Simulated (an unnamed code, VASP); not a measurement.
**FeSb in two plane-wave programs**

Wanted: the spread between two codes on one cell, functional and k mesh. The cell is taken from a series of VASP runs on this material, whose earlier steps may have relaxed, scaled or displaced it; both programs get it as it stands.

Method: plane waves, with VASP 6.6.1 beside it; relaxation of cell and atoms at PBEsol, DFT+U, in the unnamed code.

### 1. Set-up

It takes space group P6_3/mmc (No. 194, hexagonal). The conventional cell has a = 4.227 Å, b = 4.227 Å, c = 5.412 Å, α = 90.00°, β = 90.00°, γ = 120.00°. Fe has 2 Fe at 2.71 Å and 6 Sb at 2.79 Å nearest. Sb has 6 Fe at 2.79 Å nearest. Farther neighbours are not listed.

### 2. VASP: relaxation of cell and atoms, PBEsol, DFT+U

The relaxed volume is the usual yardstick between codes: its relative difference is about their pressure difference at one cell divided by the bulk modulus.

Lines of VASP's logs that name or quote its potential files are left out.

INCAR

```
SYSTEM = FeSb
PREC = Accurate
ENCUT = 400
EDIFF = 1E-06
NELM = 100
ISMEAR = 0
SIGMA = 0.05
LREAL = .FALSE.
ALGO = Normal
GGA = PS
NBANDS = 21
ISPIN = 2
MAGMOM = 3 3 0 0
LDAU = .TRUE.
LDAUTYPE = 2
LDAUL = 2 -1
LDAUU = 5 0
LDAUJ = 0 0
LDAUPRINT = 1
LASPH = .TRUE.
LMAXMIX = 4
LORBIT = 11
LWAVE = .FALSE.
LCHARG = .FALSE.
KPAR = 4
IBRION = 2
NSW = 60
ISIF = 3
EDIFFG = -0.01
```

POSCAR

```
FeSb
1.0
    4.2268440126      0.0000000000      0.0000000000
   -2.1134220063      3.6605542928      0.0000000000
    0.0000000000      0.0000000000      5.4118682918
Fe Sb
2 2
Direct
    0.0000000000      0.0000000000      0.0000000000
    0.0000000000      0.0000000000      0.5000000000
    0.3333333333      0.6666666667      0.2500000000
    0.6666666667      0.3333333333      0.7500000000
```

KPOINTS

```
Automatic mesh
0
Gamma
7 7 5
0 0 0
```

PAW data sets: Fe and Sb (PBE family, release 64).

Started as:

```console
> mpirun -np 4 vasp_std
```

Numbers of over 12 decimals in the logs are rounded to 6 here.

Log:

```text
[banner, memory and clock lines left out]
running    4 mpi-ranks, on    1 nodes
 distrk:  each k-point on    1 cores,    4 groups
 distr:  one band on    1 cores,    1 groups

 POSCAR found type information on POSCAR FeSb
 POSCAR found :  2 types and       4 ions
|                                                                             |
|               ----> ADVICE to this user running VASP <----                  |
|                                                                             |
|     You enforced a specific xc type in the INCAR file but a different       |
|     [... a line on the potential file left out ...]
|     I HOPE YOU KNOW WHAT YOU ARE DOING!                                     |
|                                                                             |

 LDA part: xc-table for (Slater+PW92), standard interpolation
 POSCAR, INCAR and KPOINTS ok, starting setup
 FFT: planning ... GRIDC
 FFT: planning ... GRID_SOFT
 FFT: planning ... GRID
 WAVECAR not read
 entering main loop
       N       E                     dE             d eps       ncg     rms          rms(c)
DAV:   1     0.139850360818E+03    0.13985E+03   -0.88569E+03  2016   0.954E+02
DAV:   2    -0.119508572564E+02   -0.15180E+03   -0.14523E+03  2016   0.235E+02
DAV:   3    -0.205060489924E+02   -0.85552E+01   -0.80895E+01  2548   0.677E+01
DAV:   4    -0.207325723674E+02   -0.22652E+00   -0.22577E+00  2318   0.111E+01
DAV:   5    -0.207389664292E+02   -0.63941E-02   -0.63927E-02  2613   0.192E+00    0.195E+01
DAV:   6    -0.211933990604E+02   -0.45443E+00   -0.39719E+01  2418   0.115E+02    0.266E+01
DAV:   7    -0.191316975839E+02    0.20617E+01   -0.11701E+01  2306   0.614E+01    0.709E+00
DAV:   8    -0.195092856395E+02   -0.37759E+00   -0.11925E+00  2781   0.771E+00    0.384E+00
DAV:   9    -0.197555136382E+02   -0.24623E+00   -0.75485E-01  2995   0.808E+00    0.244E+00
DAV:  10    -0.198796477709E+02   -0.12413E+00   -0.12587E-01  2617   0.434E+00    0.131E+00
DAV:  11    -0.199509342467E+02   -0.71286E-01   -0.12271E-01  2582   0.469E+00    0.679E-01
DAV:  12    -0.199662387243E+02   -0.15304E-01   -0.16502E-02  2803   0.168E+00    0.441E-01
DAV:  13    -0.199729568552E+02   -0.67181E-02   -0.72381E-03  2630   0.110E+00    0.163E-01
DAV:  14    -0.199734973316E+02   -0.54048E-03   -0.11045E-03  2614   0.332E-01    0.851E-02
DAV:  15    -0.199735547285E+02   -0.57397E-04   -0.13301E-04  2669   0.168E-01    0.375E-02
DAV:  16    -0.199735738284E+02   -0.19100E-04   -0.52423E-05  3094   0.866E-02    0.162E-02
DAV:  17    -0.199735806562E+02   -0.68278E-05   -0.10429E-05  2722   0.304E-02    0.974E-03
DAV:  18    -0.199735810852E+02   -0.42899E-06   -0.18236E-06  1524   0.192E-02
   1 F= -.19973581E+02 E0= -.19972748E+02  d E =-.199736E+02  mag=     6.3149
[...]
2 F= -.19973764E+02 E0= -.19972875E+02  d E =-.183347E-03  mag=     6.3206
[...]
3 F= -.19973776E+02 E0= -.19972895E+02  d E =-.194580E-03  mag=     6.3196
[...]
4 F= -.19973824E+02 E0= -.19972961E+02  d E =-.481319E-04  mag=     6.3193
 trial-energy change:   -0.000048  1 .order   -0.000047   -0.000060   -0.000034
 step:   2.2483(harm=  2.2483)  dis= 0.00000  next Energy=   -19.973845 (dE=-0.698E-04)
 bond charge predicted
       N       E                     dE             d eps       ncg     rms          rms(c)
DAV:   1    -0.199739334375E+02   -0.10900E-03   -0.65436E-03  2166   0.605E-01    0.743E-02
DAV:   2    -0.199738695868E+02    0.63851E-04   -0.22610E-04  2519   0.215E-01    0.551E-02
DAV:   3    -0.199738568978E+02    0.12689E-04   -0.28386E-05  2587   0.105E-01    0.288E-02
DAV:   4    -0.199738490235E+02    0.78742E-05   -0.15967E-05  2655   0.375E-02    0.108E-02
DAV:   5    -0.199738479548E+02    0.10688E-05   -0.51080E-06  2240   0.361E-02    0.374E-03
DAV:   6    -0.199738480427E+02   -0.87912E-07   -0.57451E-07  1068   0.609E-03
   5 F= -.19973848E+02 E0= -.19973005E+02  d E =-.723777E-04  mag=     6.3191
 curvature:  -1.27 expect dE=-0.113E-05 dE for cont linesearch -0.151E-06
 trial: gam= 0.00000 g(F)=  0.157E-47 g(S)=  0.894E-06 ort =-0.289E-05 (trialstep = 0.122E+01)
 search vector abs. value=  0.894E-06
 reached required accuracy - stopping structural energy minimisation
```

OUTCAR, selected parts (step 2):

```text
ion  position               nearest neighbor table
   1  0.000  0.000  0.000-   2 2.71   2 2.71   4 2.79   3 2.79   4 2.79   3 2.79   4 2.79   3 2.79

  LATTYP: Found a hexagonal cell.
 ALAT       =     4.2268440126
 C/A-ratio  =     1.2803567569

 Subroutine GETGRP returns: Found 24 space group operations
 (whereof 12 operations were pure point group operations)

The static configuration has the point symmetry D_3d.
 The point group associated with its full space group is D_6h.

 Found     24 irreducible k-points:

   k-points           NKPTS =     24   k-points in BZ     NKDIM =     24   number of bands    NBANDS=     21

   dimension x,y,z NGX =    28 NGY =   28 NGZ =   36
   dimension x,y,z NGXF=    56 NGYF=   56 NGZF=   72

   ENCUT  =  400.0 eV  29.40 Ry    5.42 a.u.   6.89  6.89  8.83*2*pi/ulx,y,z

   NELECT =      26.0000    total number of electrons

 k-points in reciprocal lattice and weights: Automatic mesh
   0.00000000  0.00000000  0.00000000       0.004
   0.14285714  0.00000000  0.00000000       0.024
   0.28571429  0.00000000  0.00000000       0.024
   0.42857143  0.00000000  0.00000000       0.024
   0.14285714  0.14285714  0.00000000       0.024
   0.28571429  0.14285714  0.00000000       0.049
   0.42857143  0.14285714  0.00000000       0.024
   0.28571429  0.28571429  0.00000000       0.024
   0.00000000  0.00000000  0.20000000       0.008
[...]
0.42857143  0.14285714  0.40000000       0.049
   0.28571429  0.28571429  0.40000000       0.049

atom =   1  type =  1  l = 2

 onsite density matrix

spin component  1

  0.9489 -0.0000  0.0000  0.0023  0.0000
 -0.0000  0.9475  0.0000 -0.0000  0.0023
  0.0000  0.0000  0.9338 -0.0000  0.0000
  0.0023 -0.0000 -0.0000  0.9475  0.0000
  0.0000  0.0023  0.0000  0.0000  0.9489

spin component  2

  0.1516 -0.0000 -0.0000 -0.1029 -0.0000
 -0.0000  0.1151 -0.0000 -0.0000 -0.1029
 -0.0000 -0.0000  0.9002  0.0000  0.0000
 -0.1029 -0.0000  0.0000  0.1151 -0.0000
 -0.0000 -0.1029  0.0000 -0.0000  0.1516

 occupancies and eigenvectors

  o =  0.0289  v =  0.0000  0.0000  0.0000  0.0000  0.0000  0.6425  0.0000 -0.0000  0.7663  0.0000      0.0000  0.0000  0.0000  0.0000  0.0000  0.0000  0.0000  0.0000  0.0000  0.0000
  o =  0.0289  v =  0.0000  0.0000  0.0000  0.0000  0.0000 -0.0000  0.7663 -0.0000 -0.0000  0.6425      0.0000  0.0000  0.0000  0.0000  0.0000  0.0000  0.0000  0.0000  0.0000  0.0000
  o =  0.2378  v =  0.0000  0.0000  0.0000  0.0000  0.0000  0.7663  0.0000  0.0000 -0.6425 -0.0000      0.0000  0.0000  0.0000  0.0000  0.0000  0.0000  0.0000  0.0000  0.0000  0.0000
  o =  0.2378  v =  0.0000  0.0000  0.0000  0.0000  0.0000 -0.0000  0.6425  0.0000  0.0000 -0.7663      0.0000  0.0000  0.0000  0.0000  0.0000  0.0000  0.0000  0.0000  0.0000  0.0000
  o =  0.9002  v =  0.0000  0.0000  0.0000  0.0000  0.0000 -0.0000 -0.0000  1.0000  0.0000  0.0000      0.0000  0.0000  0.0000  0.0000  0.0000  0.0000  0.0000  0.0000  0.0000  0.0000
  o =  0.9338  v =  0.0000 -0.0000 -1.0000 -0.0000  0.0000  0.0000  0.0000  0.0000  0.0000  0.0000      0.0000  0.0000  0.0000  0.0000  0.0000  0.0000  0.0000  0.0000  0.0000  0.0000
  o =  0.9458  v = -0.5952 -0.0000  0.0000  0.8036  0.0000  0.0000  0.0000  0.0000  0.0000  0.0000      0.0000  0.0000  0.0000  0.0000  0.0000  0.0000  0.0000  0.0000  0.0000  0.0000
  o =  0.9458  v =  0.0000 -0.8036  0.0000 -0.0000  0.5952  0.0000  0.0000  0.0000  0.0000  0.0000      0.0000  0.0000  0.0000  0.0000  0.0000  0.0000  0.0000  0.0000  0.0000  0.0000
  o =  0.9506  v =  0.8036 -0.0000 -0.0000  0.5952 -0.0000  0.0000  0.0000  0.0000  0.0000  0.0000      0.0000  0.0000  0.0000  0.0000  0.0000  0.0000  0.0000  0.0000  0.0000  0.0000
  o =  0.9506  v = -0.0000 -0.5952 -0.0000 -0.0000 -0.8036  0.0000  0.0000  0.0000  0.0000  0.0000      0.0000  0.0000  0.0000  0.0000  0.0000  0.0000  0.0000  0.0000  0.0000  0.0000

atom =   2  type =  1  l = 2

 onsite density matrix

spin component  1

  0.9489  0.0000  0.0000 -0.0023  0.0000
  0.0000  0.9475 -0.0000 -0.0000 -0.0023
  0.0000 -0.0000  0.9338  0.0000  0.0000
 -0.0023 -0.0000  0.0000  0.9475 -0.0000
  0.0000 -0.0023  0.0000 -0.0000  0.9489

spin component  2

  0.1516  0.0000  0.0000  0.1029 -0.0000
  0.0000  0.1151  0.0000 -0.0000  0.1029
  0.0000  0.0000  0.9002 -0.0000  0.0000
  0.1029 -0.0000 -0.0000  0.1151  0.0000
 -0.0000  0.1029  0.0000  0.0000  0.1516

 occupancies and eigenvectors

  o =  0.0289  v =  0.0000  0.0000  0.0000  0.0000  0.0000  0.6425 -0.0001 -0.0000 -0.7663  0.0000      0.0000  0.0000  0.0000  0.0000  0.0000  0.0000  0.0000  0.0000  0.0000  0.0000
  o =  0.0289  v =  0.0000  0.0000  0.0000  0.0000  0.0000 -0.0000 -0.7663 -0.0000  0.0001  0.6425      0.0000  0.0000  0.0000  0.0000  0.0000  0.0000  0.0000  0.0000  0.0000  0.0000
  o =  0.2378  v =  0.0000  0.0000  0.0000  0.0000  0.0000  0.7663  0.0000 -0.0000  0.6425  0.0000      0.0000  0.0000  0.0000  0.0000  0.0000  0.0000  0.0000  0.0000  0.0000  0.0000
  o =  0.2378  v =  0.0000  0.0000  0.0000  0.0000  0.0000  0.0000 -0.6425  0.0000  0.0000 -0.7663      0.0000  0.0000  0.0000  0.0000  0.0000  0.0000  0.0000  0.0000  0.0000  0.0000
  o =  0.9002  v =  0.0000  0.0000  0.0000  0.0000  0.0000  0.0000  0.0000  1.0000 -0.0000  0.0000      0.0000  0.0000  0.0000  0.0000  0.0000  0.0000  0.0000  0.0000  0.0000  0.0000
  o =  0.9338  v =  0.0000  0.0000 -1.0000  0.0000  0.0000  0.0000  0.0000  0.0000  0.0000  0.0000      0.0000  0.0000  0.0000  0.0000  0.0000  0.0000  0.0000  0.0000  0.0000  0.0000
  o =  0.9458  v = -0.5952  0.0000  0.0000 -0.8036  0.0000  0.0000  0.0000  0.0000  0.0000  0.0000      0.0000  0.0000  0.0000  0.0000  0.0000  0.0000  0.0000  0.0000  0.0000  0.0000
  o =  0.9458  v =  0.0000  0.8036  0.0000  0.0000  0.5952  0.0000  0.0000  0.0000  0.0000  0.0000      0.0000  0.0000  0.0000  0.0000  0.0000  0.0000  0.0000  0.0000  0.0000  0.0000
  o =  0.9506  v = -0.8036 -0.0000  0.0000  0.5952  0.0000  0.0000  0.0000  0.0000  0.0000  0.0000      0.0000  0.0000  0.0000  0.0000  0.0000  0.0000  0.0000  0.0000  0.0000  0.0000
  o =  0.9506  v =  0.0000 -0.5952  0.0000 -0.0000  0.8036  0.0000  0.0000  0.0000  0.0000  0.0000      0.0000  0.0000  0.0000  0.0000  0.0000  0.0000  0.0000  0.0000  0.0000  0.0000

 average (electrostatic) potential at core
       1 -43.1191       2 -43.1191       3 -85.3531       4 -85.3531

 E-fermi :   6.8043

 spin component 1
 k-point     1 :       0.0000    0.0000    0.0000
  band No.  band energies     occupation
    ...
      9       0.9330      1.00000
     10       1.3454      1.00000
     11       1.7765      1.00000
     12       1.7765      1.00000
     13       4.5135      1.00000
     14       6.8656      0.04161
     15       6.8656      0.04160
     16       7.5227      0.00000
     17       7.5227      0.00000
     18       9.2092      0.00000
    ...

 k-point     2 :       0.1429    0.0000    0.0000
  band No.  band energies     occupation
    ...
     11       1.7657      1.00000
     12       1.7763      1.00000
     13       4.4827      1.00000
     14       5.0319      1.00000
     15       5.8612      1.00000
     16       6.9766      0.00000
     17       8.4069      0.00000
     18       9.4359      0.00000
     19      10.4312      0.00000
     20      11.0839      0.00000
    ...

 k-point     3 :       0.2857    0.0000    0.0000
  band No.  band energies     occupation
    ...
     12       1.8301      1.00000
     13       3.2154      1.00000
     14       4.3869      1.00000
     15       4.8093      1.00000
     16       5.7588      1.00000
     17       8.0265      0.00000
     18       8.9909      0.00000
     19       9.9155      0.00000
     20      11.5096      0.00000
     21      11.5658      0.00000

 k-point     4 :       0.4286    0.0000    0.0000
  band No.  band energies     occupation
    ...
     13       3.2384      1.00000
     14       4.1823      1.00000
     15       4.1862      1.00000
     16       4.4695      1.00000
     17       6.7481      0.94424
     18       9.1260      0.00000
     19       9.2953      0.00000
     20      11.2410      0.00000
     21      11.3146      0.00000

 k-point     5 :       0.1429    0.1429    0.0000
  band No.  band energies     occupation
    ...
     11       1.7491      1.00000
     12       1.7855      1.00000
     13       3.7472      1.00000
     14       4.3905      1.00000
     15       4.4320      1.00000
     16       7.4825      0.00000
     17       7.5698      0.00000
     18       8.5394      0.00000
     19      10.8369      0.00000
     20      10.9692      0.00000
    ...

 k-point     6 :       0.2857    0.1429    0.0000
  band No.  band energies     occupation
    ...
     12       2.3616      1.00000
     13       2.6329      1.00000
     14       3.8500      1.00000
     15       4.3796      1.00000
     16       6.0084      1.00000
     17       7.1629      0.00000
     18       7.7896      0.00000
     19       9.8621      0.00000
     20      10.3301      0.00000
     21      12.6308      0.00000

  Total        0.0040602      0.0040602      0.0064166      0.0000000      0.0000000      0.0000000
  in kB        0.0774868      0.0774868      0.1224585      0.0000000      0.0000000      0.0000000
  external PRESSURE =       0.0924774 kB  Pullay stress =       0.0000000 kB

  energy-cutoff  :      400.00
  volume of cell :       83.95
      direct lattice vectors                 reciprocal lattice vectors
     4.235620730  0.000000000  0.000000000     0.236092904  0.136308302  0.000000000
    -2.117810365  3.668155153 -0.000000000     0.000000000  0.272616604  0.000000000
     0.000000000 -0.000000000  5.403327062     0.000000000  0.000000000  0.185071159

 POSITION                                       TOTAL-FORCE (eV/Angst)
 -----------------------------------------------------------------------------------
     -0.00000      0.00000     -0.00000        -0.000000     -0.000000     -0.000000
     -0.00000     -0.00000      2.70166        -0.000000      0.000000     -0.000000
     -0.00000      2.44544      1.35083         0.000000     -0.000000     -0.000000
      2.11781      1.22272      4.05250        -0.000000      0.000000      0.000000
 -----------------------------------------------------------------------------------
    total drift:                               -0.000000      0.000000      0.000000

  FREE ENERGIE OF THE ION-ELECTRON SYSTEM (eV)
  ---------------------------------------------------
  free  energy   TOTEN  =       -19.9738480427 eV

  energy  without entropy=      -19.9721610787  energy(sigma->0) =      -19.97300456

 reached required accuracy - stopping structural energy minimisation

 total charge
# of ion       s       p       d       tot
------------------------------------------
    1        0.383   0.390   6.139   6.912
    2        0.383   0.390   6.139   6.912
    3        1.158   1.271   0.036   2.466
    4        1.158   1.271   0.036   2.466
--------------------------------------------------
tot          3.082   3.322  12.351  18.755

 magnetization (x)
# of ion       s       p       d       tot
------------------------------------------
    1        0.034   0.024   3.289   3.347
    2        0.034   0.024   3.289   3.347
    3        0.021  -0.151   0.001  -0.129
    4        0.021  -0.151   0.001  -0.129
--------------------------------------------------
tot          0.109  -0.253   6.579   6.436

[... 6 further parts left out ...]
```

(Part 1 of 2 ends here.)

[Lines on the potential files, build, host, timing and source positions are cut from VASP's logs without a mark.]

[Logs are printed without paths, hosts, clocks, repeated set-up lines and the standing remarks that a program may print on its own settings, such as how far it seeks lower states.]

[Hosts, paths, dates, database ids (printed as entryN), source tags and the programs' standing remarks are cut or masked in the printed files.]
